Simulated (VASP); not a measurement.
# YHg2 (P6/mmm) in VASP: notebook, part 2 of 3

VASP 6.6.1. Earlier steps stand in the parts before.

### 3 Electric field gradients, PBEsol (23.70 Å³/atom)

This run uses another cell than the first one, of 23.70 Å³/atom.

File INCAR:

```
PREC     = Accurate       # precision mode
ENCUT    = 520            # plane-wave cutoff, eV
EDIFF    = 1E-8           # SCF threshold, eV
ISMEAR   = -1             # smearing method
SIGMA    = 0.03           # smearing width, eV
LREAL    = F              # projectors in reciprocal space
LASPH    = T              # aspherical terms in the spheres
NELM     = 80             # most SCF steps
ALGO     = Normal         # electronic algorithm
ISIF     = 2              # what is computed and relaxed
LWAVE    = F              # write WAVECAR
LCHARG   = F              # write CHGCAR
GGA      = PS             # functional
LEFG     = T            
NBANDS   = 24             # bands
```

File KPOINTS:

```
regular mesh
0
Gamma
  10 10 12
```

File POSCAR:

```
YHg2
1.0
    4.8025981671      0.0000000000      0.0000000000
   -2.4012990836      4.1591720169      0.0000000000
    0.0000000000      0.0000000000      3.5594179010
Y Hg
1 2
Direct
    0.0000000000      0.0000000000      0.0000000000
    0.3333333333      0.6666666667      0.5000000000
    0.6666666667      0.3333333333      0.5000000000
```

Potentials or basis: VASP PAW PBE potentials, release 64 (Y_sv, Hg).

Launch:

```
$ cat potpaw_PBE.64/Y_sv/POTCAR potpaw_PBE.64/Hg/POTCAR > POTCAR
$ mpirun -np 1 vasp_std > vasp.out
```

OUTCAR:

```text
PREC = Accurate
   ENCUT = 520
   EDIFF = 1E-8
   ISMEAR = -1
   LREAL = F
   LASPH = T
   NELM = 80
   ISIF = 2
   GGA = PS

 ion  position               nearest neighbor table
   1  0.000  0.000  0.000-   2 3.29   3 3.29   2 3.29   3 3.29   3 3.29   3 3.29   2 3.29   2 3.29
                             3 3.29   3 3.29   2 3.29   2 3.29
   2  0.333  0.667  0.500-   3 2.77   3 2.77   3 2.77   1 3.29   1 3.29   1 3.29   1 3.29   1 3.29
                             1 3.29
   3  0.667  0.333  0.500-   2 2.77   2 2.77   2 2.77   1 3.29   1 3.29   1 3.29   1 3.29   1 3.29
                             1 3.29

  LATTYP: Found a hexagonal cell.
 ALAT       =     4.8025981671
 C/A-ratio  =     0.7411442259

  Lattice vectors:

 A1 = (   4.8025981671,   0.0000000000,   0.0000000000)
 A2 = (  -2.4012990836,   4.1591720169,   0.0000000000)
 A3 = (   0.0000000000,   0.0000000000,   3.5594179010)

Analysis of symmetry for initial positions (statically):
=====================================================================
 Subroutine PRICEL returns:
 Original cell was already a primitive cell.

 Routine SETGRP: Setting up the symmetry group for a
 hexagonal supercell.

 Subroutine GETGRP returns: Found 24 space group operations
 (whereof 24 operations were pure point group operations)
 out of a pool of 24 trial point group operations.

The static configuration has the point symmetry D_6h.

Analysis of symmetry for dynamics (positions and initial velocities):
=====================================================================
 Subroutine PRICEL returns:
 Original cell was already a primitive cell.

[... 162 lines left out ...]
 Fermi energy:         3.8383208747

 k-point     1 :       0.0000    0.0000    0.0000
  band No.  band energies     occupation
      1     -39.4023      2.00000
      2     -19.4009      2.00000
      3     -19.4009      2.00000
      4     -19.2341      2.00000
      5      -5.3677      2.00000
      6      -4.1942      2.00000
[... 637 lines left out ...]
     23       8.8757      0.00000
     24      11.4061      0.00000

 [... further k-points ...]
[... 5 lines left out ...]
  --------------------------------------------------------------------------------------
  -------------------------------------------------------------------------------------
  Total        0.0460966      0.0460966     -1.2024008     -0.0000000     -0.0000000      0.0000000
  in kB        1.0387642      1.0387642    -27.0955340     -0.0000000     -0.0000000      0.0000000
  external PRESSURE =      -8.3393352 kB  Pullay stress =       0.0000000 kB

 VOLUME and BASIS-vectors are now :
 -----------------------------------------------------------------------------
  energy-cutoff  :      520.00
  volume of cell :       71.10
      direct lattice vectors                 reciprocal lattice vectors
     4.802598167  0.000000000  0.000000000     0.208220627  0.120216235  0.000000000
    -2.401299084  4.159172017  0.000000000     0.000000000  0.240432470  0.000000000
     0.000000000  0.000000000  3.559417901     0.000000000  0.000000000  0.280944814

 POSITION                                       TOTAL-FORCE (eV/Angst)
 -----------------------------------------------------------------------------------
      0.00000      0.00000      0.00000         0.000000      0.000000      0.000000
     -0.00000      2.77278      1.77971        -0.000000     -0.000000     -0.000000
      2.40130      1.38639      1.77971        -0.000000      0.000000      0.000000
 -----------------------------------------------------------------------------------
    total drift:                                0.000000      0.000000     -0.000000

  FREE ENERGIE OF THE ION-ELECTRON SYSTEM (eV)
  ---------------------------------------------------
  free  energy   TOTEN  =        -9.5484466399 eV

  energy  without entropy=       -9.5428077653  energy(sigma->0) =       -9.54562720

 Electric field gradients (V/A^2)
---------------------------------------------------------------------
 ion       V_xx      V_yy      V_zz      V_xy      V_xz      V_yz
---------------------------------------------------------------------
   1       7.992     7.992   -15.984     0.000    -0.000    -0.000
   2    -173.153  -173.154   346.307    -0.001     0.000     0.000
   3    -173.153  -173.154   346.307    -0.001     0.000     0.000
---------------------------------------------------------------------

 Electric field gradients after diagonalization (V/A^2)
 (convention: |V_zz| > |V_xx| > |V_yy|)
----------------------------------------------------------------------
 ion       V_xx      V_yy      V_zz     asymmetry (V_yy - V_xx)/ V_zz
----------------------------------------------------------------------
   1       7.992     7.992   -15.984       0.000
   2    -173.155  -173.153   346.307       0.000
   3    -173.155  -173.153   346.307       0.000
----------------------------------------------------------------------

           NMR quadrupolar parameters

 Cq : quadrupolar parameter    Cq=e*Q*V_zz/h
 eta: asymmetry parameters     (V_yy - V_xx)/ V_zz
 Q  : nuclear electric quadrupole moment in mb (millibarn)
----------------------------------------------------------------------
 ion       Cq(MHz)       eta       Q (mb)
----------------------------------------------------------------------
   1      -0.039       0.000       1.000
   2       0.837       0.000       1.000
   3       0.837       0.000       1.000
----------------------------------------------------------------------
```

Wall time 100 s (1 thread of AMD EPYC 9R45 (Zen 5), shared host); peak memory 0.28 GiB.

Results:

```yaml
Free_energy: -9.5484 eV
Pressure: -0.8 GPa
Band_gap_on_the_k_mesh: zero (an odd number of electrons rules out a gap without spin polarisation)
Largest_electric_field_gradient_by_atom: Y -16.0; Hg +346.3 V/Å²
```

Stress tensor (GPa, compression positive):
```
 0.10  0.00  0.00
 0.00  0.10  0.00
 0.00  0.00 -2.71
```

Levels at points of the mesh, in eV from the Fermi level:
| k point | band 14 | band 15 | band 16 | band 17 | band 18 | band 19 | band 20 | band 21 |
| --- | --- | --- | --- | --- | --- | --- | --- | --- |
| (0.00, 0.00, 0.00) | -6.77 | -6.77 | -0.81 | -0.81 | -0.08 | 0.62 | 3.18 | 3.18 |
| (0.50, 0.00, 0.00) | -6.50 | -5.78 | -5.36 | -0.56 | -0.37 | 1.68 | 2.07 | 2.10 |
| (0.00, 0.00, 0.50) | -6.32 | -5.31 | -3.56 | 1.08 | 1.08 | 2.24 | 2.24 | 2.83 |
| (0.50, 0.00, 0.50) | -6.25 | -4.64 | -3.23 | -1.39 | -0.84 | -0.79 | 2.72 | 2.89 |

Electric field gradients, principal values (V/Å²):
```tsv
atom	least	middle	greatest (by size)
1 Y	7.992	7.992	-15.984
2 Hg	-173.153	-173.155	346.307
3 Hg	-173.153	-173.155	346.307
```

Caveat: without QUAD_EFG the Cq values of the log hold for a quadrupole moment of 1 mb, not for the nuclei; the PAW data sets were made with another functional, which shifts forces and pressure a little; spin-orbit coupling is left out, which moves the levels of the heavy elements.

### 4 Electric field gradients, PBEsol (23.70 Å³/atom)

This run uses another cell than the first one, of 23.70 Å³/atom.

File INCAR:

```
SYSTEM = YHg2
PREC     = Accurate       ! precision mode
ENCUT    = 520            ! plane-wave cutoff, eV
EDIFF    = 1E-8           ! SCF threshold, eV
ISMEAR   = -1             ! smearing method
SIGMA    = 0.03           ! smearing width, eV
LREAL    = .FALSE.        ! projectors in reciprocal space
LASPH    = .TRUE.         ! aspherical terms in the spheres
NELM     = 60             ! most SCF steps
ALGO     = Normal         ! electronic algorithm
ISIF     = 2              ! what is computed and relaxed
LWAVE    = .FALSE.        ! write WAVECAR
LCHARG   = .FALSE.        ! write CHGCAR
GGA      = PS             ! functional
LEFG     = .TRUE.       
NBANDS   = 24             ! bands
```

File KPOINTS:

```
regular mesh
0
G
  10 10 12
  0 0 0
```

POSCAR is that of step 3.

Potentials or basis: VASP PAW PBE potentials, release 64 (Y_sv, Hg).

Launch:

```
$ cat potpaw_PBE.64/Y_sv/POTCAR potpaw_PBE.64/Hg/POTCAR > POTCAR
$ mpirun -np 1 vasp_std > vasp.out
```

OUTCAR:

```text
SYSTEM = YHg2
   PREC = Accurate
   ENCUT = 520
   EDIFF = 1E-8
   ISMEAR = -1
   LREAL = .FALSE.
   LASPH = .TRUE.
   NELM = 60
   ISIF = 2
   GGA = PS

 ion  position               nearest neighbor table
   1  0.000  0.000  0.000-   2 3.29   3 3.29   2 3.29   3 3.29   3 3.29   3 3.29   2 3.29   2 3.29
                             3 3.29   3 3.29   2 3.29   2 3.29
   2  0.333  0.667  0.500-   3 2.77   3 2.77   3 2.77   1 3.29   1 3.29   1 3.29   1 3.29   1 3.29
                             1 3.29
   3  0.667  0.333  0.500-   2 2.77   2 2.77   2 2.77   1 3.29   1 3.29   1 3.29   1 3.29   1 3.29
                             1 3.29

  LATTYP: Found a hexagonal cell.
 ALAT       =     4.8025981671
 C/A-ratio  =     0.7411442259

  Lattice vectors:

 A1 = (   4.8025981671,   0.0000000000,   0.0000000000)
 A2 = (  -2.4012990836,   4.1591720169,   0.0000000000)
 A3 = (   0.0000000000,   0.0000000000,   3.5594179010)

Analysis of symmetry for initial positions (statically):
=====================================================================
[... 850 lines left out ...]
 POSITION                                       TOTAL-FORCE (eV/Angst)
 -----------------------------------------------------------------------------------
      0.00000      0.00000      0.00000         0.000000      0.000000      0.000000
     -0.00000      2.77278      1.77971        -0.000000     -0.000000     -0.000000
      2.40130      1.38639      1.77971        -0.000000      0.000000      0.000000
 -----------------------------------------------------------------------------------
    total drift:                                0.000000      0.000000     -0.000000

  FREE ENERGIE OF THE ION-ELECTRON SYSTEM (eV)
  ---------------------------------------------------
  free  energy   TOTEN  =        -9.5484466399 eV

  energy  without entropy=       -9.5428077653  energy(sigma->0) =       -9.54562720

 Electric field gradients (V/A^2)
---------------------------------------------------------------------
 ion       V_xx      V_yy      V_zz      V_xy      V_xz      V_yz
---------------------------------------------------------------------
   1       7.992     7.992   -15.984     0.000    -0.000    -0.000
   2    -173.153  -173.154   346.307    -0.001     0.000     0.000
   3    -173.153  -173.154   346.307    -0.001     0.000     0.000
---------------------------------------------------------------------

 Electric field gradients after diagonalization (V/A^2)
 (convention: |V_zz| > |V_xx| > |V_yy|)
----------------------------------------------------------------------
 ion       V_xx      V_yy      V_zz     asymmetry (V_yy - V_xx)/ V_zz
----------------------------------------------------------------------
   1       7.992     7.992   -15.984       0.000
   2    -173.155  -173.153   346.307       0.000
   3    -173.155  -173.153   346.307       0.000
----------------------------------------------------------------------

           NMR quadrupolar parameters

 Cq : quadrupolar parameter    Cq=e*Q*V_zz/h
 eta: asymmetry parameters     (V_yy - V_xx)/ V_zz
 Q  : nuclear electric quadrupole moment in mb (millibarn)
----------------------------------------------------------------------
 ion       Cq(MHz)       eta       Q (mb)
----------------------------------------------------------------------
   1      -0.039       0.000       1.000
   2       0.837       0.000       1.000
   3       0.837       0.000       1.000
----------------------------------------------------------------------
```

stdout:

```text
POSCAR found type information on POSCAR Y Hg
 POSCAR found :  2 types and       3 ions
 scaLAPACK will be used
 -----------------------------------------------------------------------------
|                                                                             |
|                                                                             |
|     You enforced a specific xc type in the INCAR file but a different       |
|     I HOPE YOU KNOW WHAT YOU ARE DOING!                                     |
|                                                                             |
 -----------------------------------------------------------------------------

 LDA part: xc-table for (Slater+PW92), standard interpolation
 POSCAR, INCAR and KPOINTS ok, starting setup
 FFT: planning ... GRIDC
 FFT: planning ... GRID_SOFT
 FFT: planning ... GRID
 WAVECAR not read
 entering main loop
ion   1

ion   2

ion   3
```

Run time: 96 s. Hardware: 1 thread of AMD EPYC 9R45 (Zen 5), shared host; peak memory 0.28 GiB.

What came out:

- Free energy: -9.5484 eV
- Pressure: -0.8 GPa
- Band gap on the k mesh: zero (an odd number of electrons rules out a gap without spin polarisation)
- Largest electric field gradient by atom: Y -16.0; Hg +346.3 V/Å²

Electric field gradients, principal values (V/Å²):
```tsv
atom	least	middle	greatest (by size)
1 Y	7.992	7.992	-15.984
2 Hg	-173.153	-173.155	346.307
3 Hg	-173.153	-173.155	346.307
```

Caveat: without QUAD_EFG the Cq values of the log hold for a quadrupole moment of 1 mb, not for the nuclei; the PAW data sets were made with another functional, which shifts forces and pressure a little; spin-orbit coupling is left out, which moves the levels of the heavy elements.

(Part 2 of 3 ends here.)
